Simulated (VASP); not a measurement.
# BaFeO3 (Pm-3m) in VASP: single point with PBEsol

Aim: the single point of BaFeO3 with PBEsol.

Everything below comes from runs of VASP 6.6.1. Logs are shortened: lines on timing, memory, paths and dates and some standing lists are left out, and cuts for length are marked.

### 1 The cell of the first run

The structure is cubic, space group Pm-3m (No. 221). The conventional cell has a = 4.020 Å, b = 4.020 Å, c = 4.020 Å, α = 90.00°, β = 90.00°, γ = 90.00°. Ba (site symmetry m-3m) has 12 O at 2.84 Å and 8 Fe at 3.48 Å within 3.7 Å. Within 2.7 Å of Fe (site symmetry m-3m) lie 6 O at 2.01 Å. Within 2.7 Å of O (site symmetry 4/mmm) lie 2 Fe at 2.01 Å.

### 2 Single point, PBEsol, collinear spin, ferromagnetic start

INCAR

```
  PREC = Accurate
  ENCUT = 600
  EDIFF = 1E-6
  ISMEAR = -1
  SIGMA = 0.1
  LREAL = False
  LASPH = True
  NELM = 200
  ALGO = Normal
  ISIF = 2
  LWAVE = False
  LCHARG = False
  ISPIN = 2
  MAGMOM = 0 3.5 0 0 0
  LORBIT = 11
  LMAXMIX = 4
  GGA = PS
  NBANDS = 30
  GGA_COMPAT = False
```

KPOINTS

```
Automatic mesh
0
Gamma
  6 6 6
```

POSCAR

```
BaFeO3
1.0
    4.0200000000      0.0000000000      0.0000000000
    0.0000000000      4.0200000000      0.0000000000
    0.0000000000      0.0000000000      4.0200000000
Ba Fe O
1 1 3
Direct
    0.0000000000      0.0000000000      0.0000000000
    0.5000000000      0.5000000000      0.5000000000
    0.5000000000      0.5000000000      0.0000000000
    0.0000000000      0.5000000000      0.5000000000
    0.5000000000      0.0000000000      0.5000000000
```

Potentials or basis: VASP PAW PBE potentials, release 64 (Ba_sv, Fe, O).

The run is started by

```console
$ cat potpaw_PBE.64/Ba_sv/POTCAR potpaw_PBE.64/Fe/POTCAR potpaw_PBE.64/O/POTCAR > POTCAR
$ mpirun -np 1 vasp_std > vasp.out
```

OUTCAR:

```text
PREC = Accurate
   ENCUT = 600
   EDIFF = 1E-6
   ISMEAR = -1
   LREAL = False
   LASPH = True
   NELM = 200
   ISIF = 2
   ISPIN = 2
   LORBIT = 11
   GGA = PS

 ion  position               nearest neighbor table
   1  0.000  0.000  0.000-   3 2.84   4 2.84   5 2.84   4 2.84   5 2.84   3 2.84   4 2.84   4 2.84
                             3 2.84   5 2.84   5 2.84   3 2.84   2 3.48   2 3.48   2 3.48   2 3.48
   2  0.500  0.500  0.500-   3 2.01   4 2.01   5 2.01   3 2.01   5 2.01   4 2.01   1 3.48   1 3.48
                             1 3.48   1 3.48   1 3.48   1 3.48   1 3.48   1 3.48
   3  0.500  0.500  0.000-   2 2.01   2 2.01   1 2.84   1 2.84   1 2.84   1 2.84
   4  0.000  0.500  0.500-   2 2.01   2 2.01   1 2.84   1 2.84   1 2.84   1 2.84
   5  0.500  0.000  0.500-   2 2.01   2 2.01   1 2.84   1 2.84   1 2.84   1 2.84

  LATTYP: Found a simple cubic cell.
 ALAT       =     4.0200000000

  Lattice vectors:

 A1 = (   4.0200000000,   0.0000000000,   0.0000000000)
 A2 = (   0.0000000000,   4.0200000000,   0.0000000000)
 A3 = (   0.0000000000,   0.0000000000,   4.0200000000)

Analysis of symmetry for initial positions (statically):
=====================================================================
 Subroutine PRICEL returns:
 Original cell was already a primitive cell.

 Routine SETGRP: Setting up the symmetry group for a
 simple cubic supercell.

 Subroutine GETGRP returns: Found 48 space group operations
 (whereof 48 operations were pure point group operations)
 out of a pool of 48 trial point group operations.

The static configuration has the point symmetry O_h .

Analysis of symmetry for dynamics (positions and initial velocities):
=====================================================================
 Subroutine PRICEL returns:
 Original cell was already a primitive cell.

 Routine SETGRP: Setting up the symmetry group for a
 simple cubic supercell.

 Subroutine GETGRP returns: Found 48 space group operations
 (whereof 48 operations were pure point group operations)
 out of a pool of 48 trial point group operations.

The dynamic configuration has the point symmetry O_h .

Analysis of structural, dynamic, and magnetic symmetry:
=====================================================================
 Subroutine PRICEL returns:
 Original cell was already a primitive cell.

 Routine SETGRP: Setting up the symmetry group for a
 simple cubic supercell.

 Subroutine GETGRP returns: Found 48 space group operations
 (whereof 48 operations were pure point group operations)
 out of a pool of 48 trial point group operations.

The overall configuration has the point symmetry O_h .

 Subroutine INISYM returns: Found 48 space group operations
 (whereof 48 operations are pure point group operations),
 and found     1 'primitive' translations

----------------------------------------------------------------------------------------

                                     Primitive cell

  volume of cell :      64.9648

  direct lattice vectors                    reciprocal lattice vectors
     4.020000000  0.000000000  0.000000000     0.248756219  0.000000000  0.000000000
     0.000000000  4.020000000  0.000000000     0.000000000  0.248756219  0.000000000
     0.000000000  0.000000000  4.020000000     0.000000000  0.000000000  0.248756219

  length of vectors
     4.020000000  4.020000000  4.020000000     0.248756219  0.248756219  0.248756219

  position of ions in fractional coordinates (direct lattice)
     0.000000000  0.000000000  0.000000000
     0.500000000  0.500000000  0.500000000
     0.500000000  0.500000000  0.000000000
     0.000000000  0.500000000  0.500000000
     0.500000000  0.000000000  0.500000000

  ion indices of the primitive-cell ions
   primitive index   ion index
                 1           1
                 2           2
                 3           3
                 4           4
                 5           5

----------------------------------------------------------------------------------------

 KPOINTS: Automatic mesh

Automatic generation of k-mesh.
 Grid dimensions read from file:
 generate k-points for:    6    6    6

 Generating k-lattice:

  Cartesian coordinates                     Fractional coordinates (reciprocal lattice)
     0.041459370  0.000000000  0.000000000     0.166666667  0.000000000  0.000000000
     0.000000000  0.041459370  0.000000000     0.000000000  0.166666667  0.000000000
     0.000000000  0.000000000  0.041459370     0.000000000  0.000000000  0.166666667

  Length of vectors
     0.041459370  0.041459370  0.041459370

  Shift w.r.t. Gamma in fractional coordinates (k-lattice)
     0.000000000  0.000000000  0.000000000

 Subroutine IBZKPT returns following result:
 ===========================================

 Found     20 irreducible k-points:

 Following reciprocal coordinates:
            Coordinates               Weight
  0.000000  0.000000  0.000000      1.000000
  0.166667  0.000000  0.000000      6.000000
  0.333333  0.000000  0.000000      6.000000
  0.500000  0.000000  0.000000      3.000000
  0.166667  0.166667  0.000000     12.000000
  0.333333  0.166667  0.000000     24.000000
[... 12 lines left out ...]
  0.500000  0.500000  0.333333      6.000000
  0.500000  0.500000  0.500000      1.000000
   k-points           NKPTS =     20   k-points in BZ     NKDIM =     20   number of bands    NBANDS=     30
   number of dos      NEDOS =    301   number of ions     NIONS =      5
   total plane-waves  NPLWV =  32768
   dimension x,y,z NGX =    32 NGY =   32 NGZ =   32
   dimension x,y,z NGXF=    64 NGYF=   64 NGZF=   64
   ions per type =               1   1   3
   NGX,Y,Z   is equivalent  to a cutoff of  13.23, 13.23, 13.23 a.u.
   NGXF,Y,Z  is equivalent  to a cutoff of  26.47, 26.47, 26.47 a.u.
 SYSTEM =  unknown system
   PREC   = accura    normal or accurate (medium, high low for compatibility)
   ISTART =      0    job   : 0-new  1-cont  2-samecut
   ICHARG =      2    charge: 1-file 2-atom 10-const
   ISPIN  =      2    spin polarized calculation?
   LNONCOLLINEAR =      F non collinear calculations
   LSORBIT =      F    spin-orbit coupling
   LASPH  =      T    aspherical Exc in radial PAW
   ENCUT  =  600.0 eV  44.10 Ry    6.64 a.u.   8.03  8.03  8.03*2*pi/ulx,y,z
   NELM   =    200;   NELMIN=  2; NELMDL= -5     # of ELM steps
   EDIFF  = 0.1E-05   stopping-criterion for ELM
   LREAL  =      F    real-space projection
   EDIFFG = 0.1E-04   stopping-criterion for IOM
   NSW    =      0    number of steps for IOM
   IBRION =     -1    ionic relax: 0-MD 1-quasi-New 2-CG
   NFREE  =      0    steps in history (QN), initial steepest desc. (CG)
   ISIF   =      2    stress and relaxation
   ISYM   =      2    0-nonsym 1-usesym 2-fastsym
   POTIM  = 0.5000    time-step for ionic-motion
   TEBEG  =    0.0;   TEEND  =   0.0 temperature during run
   PSTRESS=    0.0 pullay stress
   NELECT =      36.0000    total number of electrons
   NUPDOWN=      -1.0000    fix difference up-down
   EMIN   =  10.00;   EMAX   =-10.00  energy-range for DOS
   EFERMI =   0.00;   METHOD = LEGACY
   ISMEAR =    -1;   SIGMA  =   0.10  broadening in eV -4-tet -1-fermi 0-gaus
   EFERMI_NEDOS =   21; number of points for ismear=-14 and -15
   IALGO  =     38    algorithm
   IMIX   =      4    mixing-type and parameters
     AMIX     =   0.40;   BMIX     =  1.00
     AMIX_MAG =   1.60;   BMIX_MAG =  1.00
  volume/ion in A,a.u.               =      12.99        87.68
  Fermi-wavevector in a.u.,A,eV,Ry     =   1.344672  2.541061 24.601267  1.808142
  Thomas-Fermi vector in A             =   2.472647
   LORBIT       =     11    0 simple, 1 ext, 2 COOP (PROOUT), +10 PAW based schemes
   GGA     = PS    functional components
   LHFCALC =     F    Hartree Fock is set to
   AEXX    =    0.0000 exact exchange contribution
   IVDW    =     0    specifies the selected vdW correction
   LEPSILON=     F    determine dielectric tensor
   LRPA    =     F    only Hartree local field effects (RPA)
 spin polarized calculation
  energy-cutoff  :      600.00
  volume of cell :       64.96
 maximum number of plane-waves:      2192
   NGX = 17   NGY = 17   NGZ = 17

 number of electron      36.0000008 magnetization       3.8373372

 Free energy of the ion-electron system (eV)
  ---------------------------------------------------
  ext. energy  EPLUGINS =         0.00000000
  ---------------------------------------------------
  free energy    TOTEN  =       -36.29198060 eV

  energy without entropy =      -36.24319477  energy(sigma->0) =      -36.26758768

 E-fermi :   2.6155     XC(G=0): -11.3329

 val. band max:        2.5923949379   @ k =   0.5000   0.0000   0.0000
 cond. band min:       2.8659894180   @ k =   0.5000   0.1667   0.0000
 fundamental gap:      0.2735944801
 Fermi energy:         2.6155274707

 spin component 1

 k-point     1 :       0.0000    0.0000    0.0000
  band No.  band energies     occupation
      1     -22.3729      1.00000
      2     -14.9733      1.00000
      3     -13.9680      1.00000
      4     -13.9680      1.00000
      5      -7.5619      1.00000
      6      -7.5619      1.00000
[... 22 lines left out ...]
     29      18.1693      0.00000
     30      18.1693      0.00000

 k-point     2 :       0.1667    0.0000    0.0000
  band No.  band energies     occupation
      1     -22.3451      1.00000
      2     -14.9782      1.00000
      3     -14.0217      1.00000
      4     -13.9596      1.00000
      5      -7.5142      1.00000
      6      -7.5142      1.00000
[... 22 lines left out ...]
     29      17.9746      0.00000
     30      18.2367      0.00000

 k-point     3 :       0.3333    0.0000    0.0000
  band No.  band energies     occupation
      1     -22.2883      1.00000
      2     -15.0286      1.00000
      3     -14.0774      1.00000
      4     -13.9425      1.00000
      5      -7.4141      1.00000
      6      -7.4141      1.00000
[... 527 lines left out ...]
      6      -8.0851      1.00000
[... 22 lines left out ...]
     29      16.5147      0.00000
     30      16.5147      0.00000

 k-point    20 :       0.5000    0.5000    0.5000
  band No.  band energies     occupation
      1     -22.1109      1.00000
      2     -14.1401      1.00000
      3     -14.1401      1.00000
      4     -14.1401      1.00000
      5      -8.2402      1.00000
      6      -8.2402      1.00000
[... 22 lines left out ...]
     29      17.0535      0.00000
     30      17.0535      0.00000
 Fermi energy:         2.6155274707

 spin component 2

 k-point     1 :       0.0000    0.0000    0.0000
  band No.  band energies     occupation
      1     -22.3554      1.00000
      2     -14.6492      1.00000
      3     -13.5970      1.00000
      4     -13.5970      1.00000
      5      -7.5320      1.00000
      6      -7.5320      1.00000
[... 22 lines left out ...]
     29      18.5386      0.00000
     30      18.5386      0.00000

 k-point     2 :       0.1667    0.0000    0.0000
  band No.  band energies     occupation
      1     -22.3286      1.00000
      2     -14.6555      1.00000
      3     -13.6604      1.00000
      4     -13.5882      1.00000
      5      -7.4846      1.00000
      6      -7.4846      1.00000
[... 22 lines left out ...]
     29      18.3770      0.00000
     30      18.6050      0.00000

 k-point     3 :       0.3333    0.0000    0.0000
  band No.  band energies     occupation
      1     -22.2738      1.00000
      2     -14.7072      1.00000
      3     -13.7355      1.00000
      4     -13.5702      1.00000
      5      -7.3852      1.00000
      6      -7.3852      1.00000
[... 550 lines left out ...]
     29      16.7813      0.00000
     30      16.7813      0.00000

 k-point    20 :       0.5000    0.5000    0.5000
  band No.  band energies     occupation
      1     -22.1003      1.00000
      2     -13.8058      1.00000
      3     -13.8058      1.00000
      4     -13.8058      1.00000
      5      -8.1833      1.00000
      6      -8.1833      1.00000
[... 22 lines left out ...]
     29      17.2606      0.00000
     30      17.2606      0.00000

------------------------ aborting loop because EDIFF is reached ----------------------------------------

  FORCE on cell =-STRESS in cart. coord.  units (eV):
  Direction    XX          YY          ZZ          XY          YZ          ZX
  --------------------------------------------------------------------------------------
  -------------------------------------------------------------------------------------
  Total       -4.3367777     -4.3367777     -4.3367777      0.0000000      0.0000000     -0.0000000
  in kB     -106.9546286   -106.9546286   -106.9546286      0.0000000      0.0000000     -0.0000000
  external PRESSURE =    -106.9546286 kB  Pullay stress =       0.0000000 kB

 VOLUME and BASIS-vectors are now :
 -----------------------------------------------------------------------------
  energy-cutoff  :      600.00
  volume of cell :       64.96
      direct lattice vectors                 reciprocal lattice vectors
     4.020000000  0.000000000  0.000000000     0.248756219  0.000000000  0.000000000
     0.000000000  4.020000000  0.000000000     0.000000000  0.248756219  0.000000000
     0.000000000  0.000000000  4.020000000     0.000000000  0.000000000  0.248756219

 POSITION                                       TOTAL-FORCE (eV/Angst)
 -----------------------------------------------------------------------------------
      0.00000      0.00000      0.00000         0.000000      0.000000      0.000000
      2.01000      2.01000      2.01000         0.000000      0.000000      0.000000
      2.01000      2.01000      0.00000         0.000000      0.000000      0.000000
      0.00000      2.01000      2.01000         0.000000      0.000000      0.000000
      2.01000      0.00000      2.01000         0.000000      0.000000      0.000000
 -----------------------------------------------------------------------------------
    total drift:                                0.000000     -0.000000     -0.000000

  FREE ENERGIE OF THE ION-ELECTRON SYSTEM (eV)
  ---------------------------------------------------
  free  energy   TOTEN  =       -36.2919805953 eV

  energy  without entropy=      -36.2431947747  energy(sigma->0) =      -36.26758768

 total charge

# of ion       s       p       d       tot
------------------------------------------
    1        2.001   5.626   0.311   7.938
    2        0.370   0.541   5.905   6.816
    3        1.560   3.354   0.000   4.914
    4        1.560   3.354   0.000   4.914
    5        1.560   3.354   0.000   4.914
--------------------------------------------------
tot          7.050  16.229   6.216  29.495

 magnetization (x)

# of ion       s       p       d       tot
------------------------------------------
    1        0.001   0.009   0.005   0.016
    2        0.020   0.018   3.065   3.102
    3        0.011   0.166   0.000   0.177
    4        0.011   0.166   0.000   0.177
    5        0.011   0.166   0.000   0.177
--------------------------------------------------
tot          0.053   0.526   3.070   3.649
```

It took 82 s on 1 thread of AMD EPYC 7R13 (Zen 3), shared host; peak memory 0.22 GiB.

Results:

| Quantity | Value |
| --- | --- |
| Free energy | -36.2920 eV |
| Pressure | -10.7 GPa |
| Net moment | 3.84 μB per cell |
| Site moments | Ba +0.02; Fe +3.10; O +0.18 μB |
| Valence electrons inside the program's atomic spheres | Ba 7.94; Fe 6.82; O 4.91 |

Caveat: the cell stands under tension; the PAW data sets were made with another functional, which shifts forces and pressure a little; spin-orbit coupling is left out, which moves the levels of the heavy elements; a cell with one magnetic atom can't hold antiferromagnetic order, which such compounds often take; semilocal functionals often make such compounds metallic where correlation or magnetic order opens a gap, which also shifts bond lengths.
